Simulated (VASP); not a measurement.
# K2TiSi3O9 (P6_3/m) in VASP: electric field gradients with r2SCAN

Aim: the electric field gradients of K2TiSi3O9 with r2SCAN.

Everything below comes from runs of VASP 6.6.1. Logs are shortened: lines on timing, memory, paths and dates and some standing lists are left out, and cuts for length are marked.

## 1. The cell of the first run

Symmetry: P6_3/m, No. 176, hexagonal system. Conventional cell: a = 6.870 Å, b = 6.870 Å, c = 10.079 Å, α = 90.00°, β = 90.00°, γ = 120.00°. Within 4.4 Å of K (site symmetry 3) lie 18 O at 2.85 to 4.34 Å and 9 Si at 3.57 to 4.31 Å and 4 K at 3.88 to 4.13 Å and 3 Ti at 4.01 Å. Ti (site symmetry -3) has 6 O at 1.97 Å within 2.6 Å. Within 2.2 Å of Si (site symmetry m) lie 4 O at 1.62 to 1.67 Å. Within 2.2 Å of O (site symmetry 1) lie 1 Si at 1.62 Å and 1 Ti at 1.97 Å. O (site symmetry m) has 2 Si at 1.66 to 1.67 Å within 2.2 Å.

## 2. Electric field gradients, r2SCAN

Input file POSCAR:

```
K2TiSi3O9
1.0
    6.8701963183      0.0000000000      0.0000000000
   -3.4350981591      5.9497645406      0.0000000000
    0.0000000000      0.0000000000     10.0793690000
K Ti Si O
4 2 6 18
Direct
    0.6666666667      0.3333333333      0.5573570000
    0.3333333333      0.6666666667      0.0573570000
    0.6666666667      0.3333333333      0.9426430000
    0.3333333333      0.6666666667      0.4426430000
    0.0000000000      0.0000000000      0.5000000000
    0.0000000000      0.0000000000      0.0000000000
    0.7522870000      0.1294070000      0.2500000000
    0.6228800000      0.7522870000      0.7500000000
    0.1294070000      0.3771200000      0.7500000000
    0.8705930000      0.6228800000      0.2500000000
    0.3771200000      0.2477130000      0.2500000000
    0.2477130000      0.8705930000      0.7500000000
    0.2231140000      0.9778480000      0.8874330000
    0.2452660000      0.2231140000      0.3874330000
    0.9778480000      0.7547340000      0.3874330000
    0.0221520000      0.2452660000      0.8874330000
    0.7547340000      0.7768860000      0.8874330000
    0.7768860000      0.0221520000      0.3874330000
    0.7768860000      0.0221520000      0.1125670000
    0.7547340000      0.7768860000      0.6125670000
    0.0221520000      0.2452660000      0.6125670000
    0.9778480000      0.7547340000      0.1125670000
    0.2452660000      0.2231140000      0.1125670000
    0.2231140000      0.9778480000      0.6125670000
    0.0814540000      0.5932220000      0.7500000000
    0.4882320000      0.0814540000      0.2500000000
    0.5932220000      0.5117680000      0.2500000000
    0.4067780000      0.4882320000      0.7500000000
    0.5117680000      0.9185460000      0.7500000000
    0.9185460000      0.4067780000      0.2500000000
```

Input file INCAR.step1:

```
PREC     = Accurate       # precision mode
ENCUT    = 520            # plane-wave cutoff, eV
ISMEAR   = -1             # smearing method
SIGMA    = 0.02           # smearing width, eV
LREAL    = Auto         
LASPH    = T              # aspherical terms in the spheres
NELM     = 100            # most SCF steps
NBANDS   = 117            # bands
GGA      = PE             # functional
ALGO     = Normal         # electronic algorithm
EDIFF    = 1E-4           # SCF threshold, eV
LWAVE    = T              # write WAVECAR
LCHARG   = F              # write CHGCAR
LUSENCCL = F
```

Input file INCAR.step2:

```
PREC     = Accurate       # precision mode
ENCUT    = 520            # plane-wave cutoff, eV
EDIFF    = 1E-8           # SCF threshold, eV
ISMEAR   = -1             # smearing method
SIGMA    = 0.02           # smearing width, eV
LREAL    = Auto         
LASPH    = T              # aspherical terms in the spheres
NELM     = 100            # most SCF steps
ALGO     = Normal         # electronic algorithm
ISIF     = 2              # what is computed and relaxed
LWAVE    = F              # write WAVECAR
LCHARG   = F              # write CHGCAR
METAGGA  = R2SCAN         # meta-GGA
LMIXTAU  = T            
LEFG     = T            
NBANDS   = 117            # bands
ISTART   = 1            
LUSENCCL = F
```

Input file KPOINTS:

```
regular mesh
0
Gamma
  4 4 2
```

Potentials or basis: VASP PAW PBE potentials, release 64 (K_sv, Ti_sv, Si, O).

Run with:

```sh
cat potpaw_PBE.64/K_sv/POTCAR potpaw_PBE.64/Ti_sv/POTCAR potpaw_PBE.64/Si/POTCAR potpaw_PBE.64/O/POTCAR > POTCAR
cp INCAR.step1 INCAR
mpirun -np 1 vasp_std > vasp.out
cp INCAR.step2 INCAR
mpirun -np 1 vasp_std > vasp.out
```

OUTCAR:

```text
PREC = Accurate
   ENCUT = 520
   EDIFF = 1E-8
   ISMEAR = -1
   LREAL = Auto
   LASPH = T
   NELM = 100
   ISIF = 2
   METAGGA = R2SCAN
   ISTART = 1

 ion  position               nearest neighbor table
   1  0.667  0.333  0.557-  21 2.85  24 2.85  20 2.85
   2  0.333  0.667  0.057-  22 2.85  19 2.85  23 2.85
   3  0.667  0.333  0.943-  16 2.85  13 2.85  17 2.85
   4  0.333  0.667  0.443-  15 2.85  18 2.85  14 2.85
   5  0.000  0.000  0.500-  15 1.97  21 1.97  18 1.97  24 1.97  14 1.97  20 1.97
   6  0.000  0.000  0.000-  16 1.97  22 1.97  19 1.97  13 1.97  17 1.97  23 1.97
   7  0.752  0.129  0.250-  18 1.62  19 1.62  30 1.66  26 1.67  10 3.07  11 3.07
   8  0.623  0.752  0.750-  17 1.62  20 1.62  29 1.66  28 1.67  12 3.07   9 3.07
   9  0.129  0.377  0.750-  16 1.62  21 1.62  28 1.66  25 1.67  12 3.07   8 3.07
  10  0.871  0.623  0.250-  15 1.62  22 1.62  27 1.66  30 1.67   7 3.07  11 3.07
  11  0.377  0.248  0.250-  14 1.62  23 1.62  26 1.66  27 1.67   7 3.07  10 3.07
  12  0.248  0.871  0.750-  13 1.62  24 1.62  25 1.66  29 1.67   9 3.07   8 3.07
  13  0.223  0.978  0.887-  12 1.62   6 1.97   3 2.85
  14  0.245  0.223  0.387-  11 1.62   5 1.97   4 2.85
  15  0.978  0.755  0.387-  10 1.62   5 1.97   4 2.85
  16  0.022  0.245  0.887-   9 1.62   6 1.97   3 2.85
  17  0.755  0.777  0.887-   8 1.62   6 1.97   3 2.85
  18  0.777  0.022  0.387-   7 1.62   5 1.97   4 2.85
  19  0.777  0.022  0.113-   7 1.62   6 1.97   2 2.85
  20  0.755  0.777  0.613-   8 1.62   5 1.97   1 2.85
  21  0.022  0.245  0.613-   9 1.62   5 1.97   1 2.85
  22  0.978  0.755  0.113-  10 1.62   6 1.97   2 2.85
  23  0.245  0.223  0.113-  11 1.62   6 1.97   2 2.85
  24  0.223  0.978  0.613-  12 1.62   5 1.97   1 2.85
  25  0.081  0.593  0.750-  12 1.66   9 1.67
  26  0.488  0.081  0.250-  11 1.66   7 1.67
  27  0.593  0.512  0.250-  10 1.66  11 1.67
  28  0.407  0.488  0.750-   9 1.66   8 1.67
  29  0.512  0.919  0.750-   8 1.66  12 1.67
  30  0.919  0.407  0.250-   7 1.66  10 1.67

  LATTYP: Found a hexagonal cell.
 ALAT       =     6.8701963183
 C/A-ratio  =     1.4671151351

  Lattice vectors:

 A1 = (   6.8701963183,   0.0000000000,   0.0000000000)
 A2 = (  -3.4350981591,   5.9497645406,   0.0000000000)
 A3 = (   0.0000000000,   0.0000000000,  10.0793690000)

Analysis of symmetry for initial positions (statically):
[... 1113 lines left out ...]
  Direction    XX          YY          ZZ          XY          YZ          ZX
  --------------------------------------------------------------------------------------
  -------------------------------------------------------------------------------------
  Total      -11.2016441    -11.2016441    -12.4582943      0.0000629      0.0000000      0.0000000
  in kB      -43.5602217    -43.5602217    -48.4470008      0.0002446      0.0000000      0.0000000
  external PRESSURE =     -45.1891481 kB  Pullay stress =       0.0000000 kB

 VOLUME and BASIS-vectors are now :
 -----------------------------------------------------------------------------
  energy-cutoff  :      520.00
  volume of cell :      412.00
      direct lattice vectors                 reciprocal lattice vectors
     6.870196318  0.000000000  0.000000000     0.145556248  0.084036939 -0.000000000
    -3.435098159  5.949764541  0.000000000     0.000000000  0.168073878  0.000000000
     0.000000000  0.000000000 10.079369000     0.000000000 -0.000000000  0.099212560

 POSITION                                       TOTAL-FORCE (eV/Angst)
 -----------------------------------------------------------------------------------
      3.43510      1.98325      5.61781         0.000000     -0.000000     -0.006656
     -0.00000      3.96651      0.57812         0.000000     -0.000000     -0.006656
      3.43510      1.98325      9.50125        -0.000000     -0.000000      0.006656
     -0.00000      3.96651      4.46156         0.000000     -0.000000      0.006656
      0.00000      0.00000      5.03968         0.000000     -0.000000     -0.000000
      0.00000      0.00000      0.00000         0.000000     -0.000000     -0.000000
[... 22 lines left out ...]
      0.36065      5.46513      7.55953        -0.062401     -0.352280     -0.000000
      4.91327      2.42023      2.51984        -0.336284     -0.122099     -0.000000
 -----------------------------------------------------------------------------------
    total drift:                                0.000000     -0.000000      0.000000

  FREE ENERGIE OF THE ION-ELECTRON SYSTEM (eV)
  ---------------------------------------------------
  free  energy   TOTEN  =      -299.2967919283 eV

  energy  without entropy=     -299.2967919283  energy(sigma->0) =     -299.29679193

 Electric field gradients (V/A^2)
---------------------------------------------------------------------
 ion       V_xx      V_yy      V_zz      V_xy      V_xz      V_yz
---------------------------------------------------------------------
   1     -13.222   -13.221    26.444     0.001     0.000    -0.000
   2     -13.222   -13.221    26.444     0.001    -0.000     0.000
   3     -13.222   -13.221    26.444     0.001    -0.000     0.000
   4     -13.222   -13.221    26.444     0.001     0.000    -0.000
   5       4.872     4.871    -9.743    -0.002     0.000     0.000
   6       4.872     4.871    -9.743    -0.002    -0.000    -0.000
[... 22 lines left out ...]
  29      71.013   -16.611   -54.402   -22.952     0.000    -0.000
  30     -14.584    68.987   -54.403   -26.464    -0.000    -0.000
---------------------------------------------------------------------

 Electric field gradients after diagonalization (V/A^2)
 (convention: |V_zz| > |V_xx| > |V_yy|)
----------------------------------------------------------------------
 ion       V_xx      V_yy      V_zz     asymmetry (V_yy - V_xx)/ V_zz
----------------------------------------------------------------------
   1     -13.222   -13.221    26.444       0.000
   2     -13.222   -13.221    26.444       0.000
   3     -13.222   -13.221    26.444       0.000
   4     -13.222   -13.221    26.444       0.000
   5       4.873     4.870    -9.743       0.000
   6       4.873     4.870    -9.743       0.000
[... 22 lines left out ...]
  29     -54.402   -22.259    76.661       0.419
  30     -54.403   -22.259    76.662       0.419
----------------------------------------------------------------------

           NMR quadrupolar parameters

 Cq : quadrupolar parameter    Cq=e*Q*V_zz/h
 eta: asymmetry parameters     (V_yy - V_xx)/ V_zz
 Q  : nuclear electric quadrupole moment in mb (millibarn)
----------------------------------------------------------------------
 ion       Cq(MHz)       eta       Q (mb)
----------------------------------------------------------------------
   1       0.064       0.000       1.000
   2       0.064       0.000       1.000
   3       0.064       0.000       1.000
   4       0.064       0.000       1.000
   5      -0.024       0.000       1.000
   6      -0.024       0.000       1.000
[... 22 lines left out ...]
  29       0.185       0.419       1.000
  30       0.185       0.419       1.000
----------------------------------------------------------------------
```

It took 8.5 min on 1 × NVIDIA H100 80GB with 1 thread of AMD EPYC 7R13 (Zen 3), shared host; peak memory 1.6 GiB.

Results:

```yaml
Free_energy: -299.2968 eV
Pressure: -4.5 GPa
Largest_force: 0.358 eV/Å
Band_gap_on_the_k_mesh: 3.70 eV
Largest_electric_field_gradient_by_atom: K +26.4; Ti -9.7; Si +34.4; O +55.2, +76.7 (each value once) V/Å²
```

Forces in eV/Å, atoms in the order of the input:
```
K    0.000  0.000 -0.007
K    0.000  0.000 -0.007
K    0.000  0.000  0.007
K    0.000  0.000  0.007
Ti   0.000  0.000  0.000
Ti   0.000  0.000  0.000
Si   0.015 -0.054  0.000
Si   0.054 -0.014  0.000
Si  -0.040 -0.040  0.000
Si   0.040  0.040  0.000
Si  -0.054  0.014  0.000
Si  -0.015  0.054  0.000
O   -0.002 -0.161 -0.277
O    0.138 -0.082 -0.277
O   -0.140 -0.078 -0.277
O    0.140  0.078 -0.277
O   -0.138  0.082 -0.277
O    0.002  0.161 -0.277
O    0.002  0.161  0.277
O   -0.138  0.082  0.277
O    0.140  0.078  0.277
O   -0.140 -0.078  0.277
O    0.138 -0.082  0.277
O   -0.002 -0.161  0.277
O    0.336  0.122  0.000
O    0.062  0.352  0.000
O    0.274 -0.230  0.000
O   -0.274  0.230  0.000
O   -0.062 -0.352  0.000
O   -0.336 -0.122  0.000
```

Electric field gradients, principal values (V/Å²):
| atom | least | middle | greatest (by size) |
| --- | --- | --- | --- |
| 1 K | -13.221 | -13.222 | 26.444 |
| 2 K | -13.221 | -13.222 | 26.444 |
| 3 K | -13.221 | -13.222 | 26.444 |
| 4 K | -13.221 | -13.222 | 26.444 |
| 5 Ti | 4.870 | 4.873 | -9.743 |
| 6 Ti | 4.870 | 4.873 | -9.743 |
| 7 Si | -1.264 | -33.107 | 34.371 |
| 8 Si | -1.264 | -33.107 | 34.371 |
| 9 Si | -1.264 | -33.107 | 34.371 |
| 10 Si | -1.264 | -33.107 | 34.371 |
| 11 Si | -1.264 | -33.107 | 34.371 |
| 12 Si | -1.264 | -33.107 | 34.371 |
| 13 O | -23.441 | -31.785 | 55.226 |
| 14 O | -23.441 | -31.785 | 55.226 |
| 15 O | -23.441 | -31.786 | 55.227 |
| 16 O | -23.441 | -31.786 | 55.227 |
| 17 O | -23.441 | -31.785 | 55.226 |
| 18 O | -23.441 | -31.785 | 55.226 |
| 19 O | -23.441 | -31.785 | 55.226 |
| 20 O | -23.441 | -31.785 | 55.226 |
| 21 O | -23.441 | -31.786 | 55.227 |
| 22 O | -23.441 | -31.786 | 55.227 |
| 23 O | -23.441 | -31.785 | 55.226 |
| 24 O | -23.441 | -31.785 | 55.226 |
| 25 O | -22.259 | -54.403 | 76.662 |
| 26 O | -22.259 | -54.402 | 76.661 |
| 27 O | -22.261 | -54.403 | 76.664 |
| 28 O | -22.261 | -54.403 | 76.664 |
| 29 O | -22.259 | -54.402 | 76.661 |
| 30 O | -22.259 | -54.403 | 76.662 |

Caveat: the cell stands under tension; without QUAD_EFG the Cq values of the log hold for a quadrupole moment of 1 mb, not for the nuclei; the PAW data sets were made with another functional, which shifts forces and pressure a little.
